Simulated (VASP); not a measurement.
# ZnSe (Stilleite) (F-43m) in VASP: notebook

Aim: see how the results for ZnSe (Stilleite) move with the level of theory and the settings. Levels: PBE, RPBE+D4, revPBE+D3(BJ), revPBE+D4. Tasks: single point, relaxation of cell and atoms.

Program: VASP 6.6.1. These are calculated values, not measurements. Logs are shortened: lines on timing, memory, paths and dates and some standing lists are left out, and cuts for length are marked.

**What was measured.**

“Alloy Disordering Effects on the Thermal Conductivity and Energy Gap Temperature Dependence of Cd1−xZnxSe Ternary Crystals Grown by the Bridgman Method”, 2023, pmc:10253836 reports, for a bulk crystal of ZnSe at 300 K: band gap 2.695 ± 0.003 eV (an exciton energy, a little under the gap).

The runs below are set against these values where they give the same quantity.

### Step 1. Starting point

The structure is cubic, space group F-43m (No. 216). The conventional cell has a = 5.668 Å, b = 5.668 Å, c = 5.668 Å, α = 90.00°, β = 90.00°, γ = 90.00°. Se (site symmetry -43m) is surrounded by 4 Zn at 2.45 Å. Around Zn (site symmetry -43m) lie 4 Se at 2.45 Å.

### Step 2. Single point, PBE, non-collinear spin, zero start, spin-orbit coupling

Input file INCAR:

```
SYSTEM = ZnSe
PREC     = Accurate       ! precision mode
ENCUT    = 520            ! plane-wave cutoff, eV
EDIFF    = 1E-7           ! SCF threshold, eV
ISMEAR   = 0              ! smearing method
SIGMA    = 0.05           ! smearing width, eV
LREAL    = .False.        ! projectors in reciprocal space
LASPH    = .True.         ! aspherical terms in the spheres
NELM     = 150            ! most SCF steps
ALGO     = Normal         ! electronic algorithm
ISIF     = 2              ! what is computed and relaxed
LWAVE    = .False.        ! write WAVECAR
LCHARG   = .False.        ! write CHGCAR
MAGMOM   = 0 0 0 0 0 0    ! initial moments
LORBIT   = 11             ! projections on sites
LSORBIT  = .True.         ! spin-orbit coupling
GGA_COMPAT= .False.      
LORBMOM  = .True.       
GGA      = PE             ! functional
NBANDS   = 30             ! bands
```

Input file KPOINTS:

```
Automatic mesh
0
Gamma
  7 7 7
  0 0 0
```

Input file POSCAR:

```
ZnSe
1.0
    0.0000000000      2.8338000000      2.8338000000
    2.8338000000      0.0000000000      2.8338000000
    2.8338000000      2.8338000000      0.0000000000
Se Zn
1 1
Direct
    0.7500000000      0.7500000000      0.7500000000
    0.0000000000      0.0000000000      0.0000000000
```

Potentials or basis: VASP PAW PBE potentials, release 64 (Se, Zn).

Run with:

```console
cat potpaw_PBE.64/Se/POTCAR potpaw_PBE.64/Zn/POTCAR > POTCAR
mpirun -np 1 vasp_ncl > vasp.out
```

OUTCAR:

```text
SYSTEM = ZnSe
   PREC = Accurate
   ENCUT = 520
   EDIFF = 1E-7
   ISMEAR = 0
   LREAL = .False.
   LASPH = .True.
   NELM = 150
   ISIF = 2
   LORBIT = 11
   LSORBIT = .True.
   GGA = PE

 ion  position               nearest neighbor table
   1  0.750  0.750  0.750-   2 2.45   2 2.45   2 2.45   2 2.45
   2  0.000  0.000  0.000-   1 2.45   1 2.45   1 2.45   1 2.45

  LATTYP: Found a face centered cubic cell.
 ALAT       =     5.6676000000

  Lattice vectors:

 A1 = (   0.0000000000,   2.8338000000,   2.8338000000)
 A2 = (   2.8338000000,   0.0000000000,   2.8338000000)
 A3 = (   2.8338000000,   2.8338000000,   0.0000000000)

Analysis of symmetry for initial positions (statically):
=====================================================================
 Subroutine PRICEL returns:
 Original cell was already a primitive cell.

 Routine SETGRP: Setting up the symmetry group for a
 face centered cubic supercell.

 Subroutine GETGRP returns: Found 24 space group operations
 (whereof 24 operations were pure point group operations)
 out of a pool of 48 trial point group operations.

The static configuration has the point symmetry T_d .

Analysis of symmetry for dynamics (positions and initial velocities):
=====================================================================
 Subroutine PRICEL returns:
 Original cell was already a primitive cell.

 Routine SETGRP: Setting up the symmetry group for a
 face centered cubic supercell.

 Subroutine GETGRP returns: Found 24 space group operations
 (whereof 24 operations were pure point group operations)
 out of a pool of 48 trial point group operations.

The dynamic configuration has the point symmetry T_d .

Analysis of structural, dynamic, and magnetic symmetry:
=====================================================================
 Subroutine PRICEL returns:
 Original cell was already a primitive cell.

 Routine SETGRP: Setting up the symmetry group for a
 face centered cubic supercell.

 Subroutine GETGRP returns: Found 24 space group operations
 (whereof 24 operations were pure point group operations)
 out of a pool of 48 trial point group operations.

The overall configuration has the point symmetry T_d .

 Subroutine INISYM returns: Found 24 space group operations
 (whereof 24 operations are pure point group operations),
 and found     1 'primitive' translations

----------------------------------------------------------------------------------------

[... 971 lines left out ...]
 -----------------------------------------------------------------------------------
    total drift:                                0.000000      0.000000      0.000000

  FREE ENERGIE OF THE ION-ELECTRON SYSTEM (eV)
  ---------------------------------------------------
  free  energy   TOTEN  =        -6.0413930199 eV

  energy  without entropy=       -6.0413930199  energy(sigma->0) =       -6.04139302

 orbital moment (x)

 # of ion     p       d       tot
 ----------------------------------------
  1        -0.000   0.000  -0.000
  2        -0.000  -0.000  -0.000
 ----------------------------------------
           -0.000  -0.000  -0.000

 orbital moment (y)

 # of ion     p       d       tot
 ----------------------------------------
  1        -0.000  -0.000  -0.000
  2         0.000   0.000   0.000
 ----------------------------------------
           -0.000   0.000   0.000

 orbital moment (z)

 # of ion     p       d       tot
 ----------------------------------------
  1         0.000   0.000   0.000
  2         0.000  -0.000  -0.000
 ----------------------------------------
            0.000  -0.000  -0.000

 Spin-Orbit-Coupling matrix elements

 Ion:    1  E_soc:     -0.0368252
 l=   1
     0.0000000    -0.0061295    -0.0061295
    -0.0061295     0.0000000    -0.0061295
    -0.0061295    -0.0061295     0.0000000
 l=   2
     0.0000000    -0.0000039     0.0000000    -0.0000039    -0.0000041
    -0.0000039     0.0000000    -0.0000031    -0.0000039    -0.0000010
     0.0000000    -0.0000031     0.0000000    -0.0000031     0.0000000
    -0.0000039    -0.0000039    -0.0000031     0.0000000    -0.0000010
    -0.0000041    -0.0000010     0.0000000    -0.0000010     0.0000000
 l=   3
     0.0000000     0.0000000     0.0000000     0.0000000     0.0000000     0.0000000     0.0000000
     0.0000000     0.0000000     0.0000000     0.0000000     0.0000000     0.0000000     0.0000000
     0.0000000     0.0000000     0.0000000     0.0000000     0.0000000     0.0000000     0.0000000
     0.0000000     0.0000000     0.0000000     0.0000000     0.0000000     0.0000000     0.0000000
     0.0000000     0.0000000     0.0000000     0.0000000     0.0000000     0.0000000     0.0000000
     0.0000000     0.0000000     0.0000000     0.0000000     0.0000000     0.0000000     0.0000000
     0.0000000     0.0000000     0.0000000     0.0000000     0.0000000     0.0000000     0.0000000

 Ion:    2  E_soc:     -0.0086544
 l=   1
     0.0000000    -0.0004815    -0.0004815
    -0.0004815     0.0000000    -0.0004815
    -0.0004815    -0.0004815     0.0000000
 l=   2
     0.0000000    -0.0001939     0.0000000    -0.0001939    -0.0007670
    -0.0001939     0.0000000    -0.0005753    -0.0001939    -0.0001918
     0.0000000    -0.0005753     0.0000000    -0.0005753     0.0000000
    -0.0001939    -0.0001939    -0.0005753     0.0000000    -0.0001918
    -0.0007670    -0.0001918     0.0000000    -0.0001918     0.0000000
 l=   3
     0.0000000     0.0000000     0.0000000     0.0000000     0.0000000     0.0000000     0.0000000
     0.0000000     0.0000000     0.0000000     0.0000000     0.0000000     0.0000000     0.0000000
     0.0000000     0.0000000     0.0000000     0.0000000     0.0000000     0.0000000     0.0000000
     0.0000000     0.0000000     0.0000000     0.0000000     0.0000000     0.0000000     0.0000000
     0.0000000     0.0000000     0.0000000     0.0000000     0.0000000     0.0000000     0.0000000
     0.0000000     0.0000000     0.0000000     0.0000000     0.0000000     0.0000000     0.0000000
     0.0000000     0.0000000     0.0000000     0.0000000     0.0000000     0.0000000     0.0000000

 total charge

# of ion       s       p       d       tot
------------------------------------------
    1        1.436   2.429   0.030   3.896
    2        0.534   0.447   9.786  10.767
--------------------------------------------------
tot          1.970   2.876   9.816  14.662

 magnetization (x)

# of ion       s       p       d       tot
------------------------------------------
    1       -0.000   0.000   0.000  -0.000
    2       -0.000   0.000   0.000  -0.000
--------------------------------------------------
tot         -0.000   0.000   0.000  -0.000

 magnetization (y)

# of ion       s       p       d       tot
------------------------------------------
    1       -0.000   0.000   0.000  -0.000
    2        0.000   0.000   0.000   0.000
--------------------------------------------------
tot          0.000   0.000   0.000   0.000

 magnetization (z)

# of ion       s       p       d       tot
------------------------------------------
    1        0.000   0.000   0.000   0.000
    2        0.000   0.000   0.000   0.000
--------------------------------------------------
tot          0.000   0.000   0.000   0.000
```

stdout:

```text
POSCAR found type information on POSCAR SeZn
 POSCAR found :  2 types and       2 ions
 scaLAPACK will be used
 LDA part: xc-table for (Slater+PW92), standard interpolation
 POSCAR, INCAR and KPOINTS ok, starting setup
 FFT: planning ... GRIDC
 FFT: planning ... GRID_SOFT
 FFT: planning ... GRID
 WAVECAR not read
 entering main loop
```

Wall time 2.8 min (1 thread of AMD EPYC 7R43 (Zen 3), shared host); peak memory 0.26 GiB.

Results:

```
Free energy                                           : -6.0414 eV
Pressure                                              : 2.4 GPa
Net moment                                            : 0.00 μB per cell
Valence electrons inside the program's atomic spheres : Se 3.90; Zn 10.77
```

Moments on the atoms (μB; x, y, z):
```
Se  0.00 0.00 0.00
Zn  0.00 0.00 0.00
```

### Step 3. Single point, RPBE+D4

This run uses another cell than the first one, of 22.47 Å³/atom, 0.987 times its volume.

Input file INCAR:

```
ALGO = Normal
EDIFF = 1E-6
ENCUT = 520
GGA = RP
ISIF = 2
ISMEAR = -1
IVDW = 13
LASPH = True
LCHARG = True
LELF = True
LREAL = False
LVHAR = True
LWAVE = False
NBANDS = 16
NELM = 100
PREC = Accurate
SIGMA = 0.05
```

Input file KPOINTS:

```
k-points
0
Gamma
  8 8 8
```

Input file POSCAR:

```
ZnSe
1.0
    0.0000000000      2.8217898444      2.8217898444
    2.8217898444      0.0000000000      2.8217898444
    2.8217898444      2.8217898444      0.0000000000
Se Zn
1 1
Direct
    0.7500000000      0.7500000000      0.7500000000
    0.0000000000      0.0000000000      0.0000000000
```

Potentials or basis: VASP PAW PBE potentials, release 64 (Se, Zn).

Run with:

```console
cat potpaw_PBE.64/Se/POTCAR potpaw_PBE.64/Zn/POTCAR > POTCAR
mpirun -np 1 vasp_std > vasp.out
```

It took 23 s on 1 thread of Intel Xeon 6975P-C (Granite Rapids), shared host; peak memory 0.17 GiB.

The run converged. Its results:

```yaml
Free_energy: -6.5455 eV
Pressure: 0.3 GPa
Band_gap_on_the_k_mesh: 1.50 eV, direct
Dispersion_energy_per_atom: -0.609 eV
```

Levels at points of the mesh, in eV from the valence-band top:
```tsv
k point	band 6	band 7	band 8	band 9	band 10	band 11	band 12	band 13
(0.00, 0.00, 0.00)	-6.17	0.00	0.00	0.00	1.50	5.85	5.85	5.85
(0.50, 0.00, 0.00)	-6.00	-5.26	-0.88	-0.88	2.68	6.44	6.44	8.81
(0.50, 0.50, 0.00)	-5.98	-4.77	-2.22	-2.22	3.10	3.56	11.00	11.42
```

Caveat: the PAW data sets were made with another functional, which shifts forces and pressure a little.

(Part 1 of 2 ends here.)
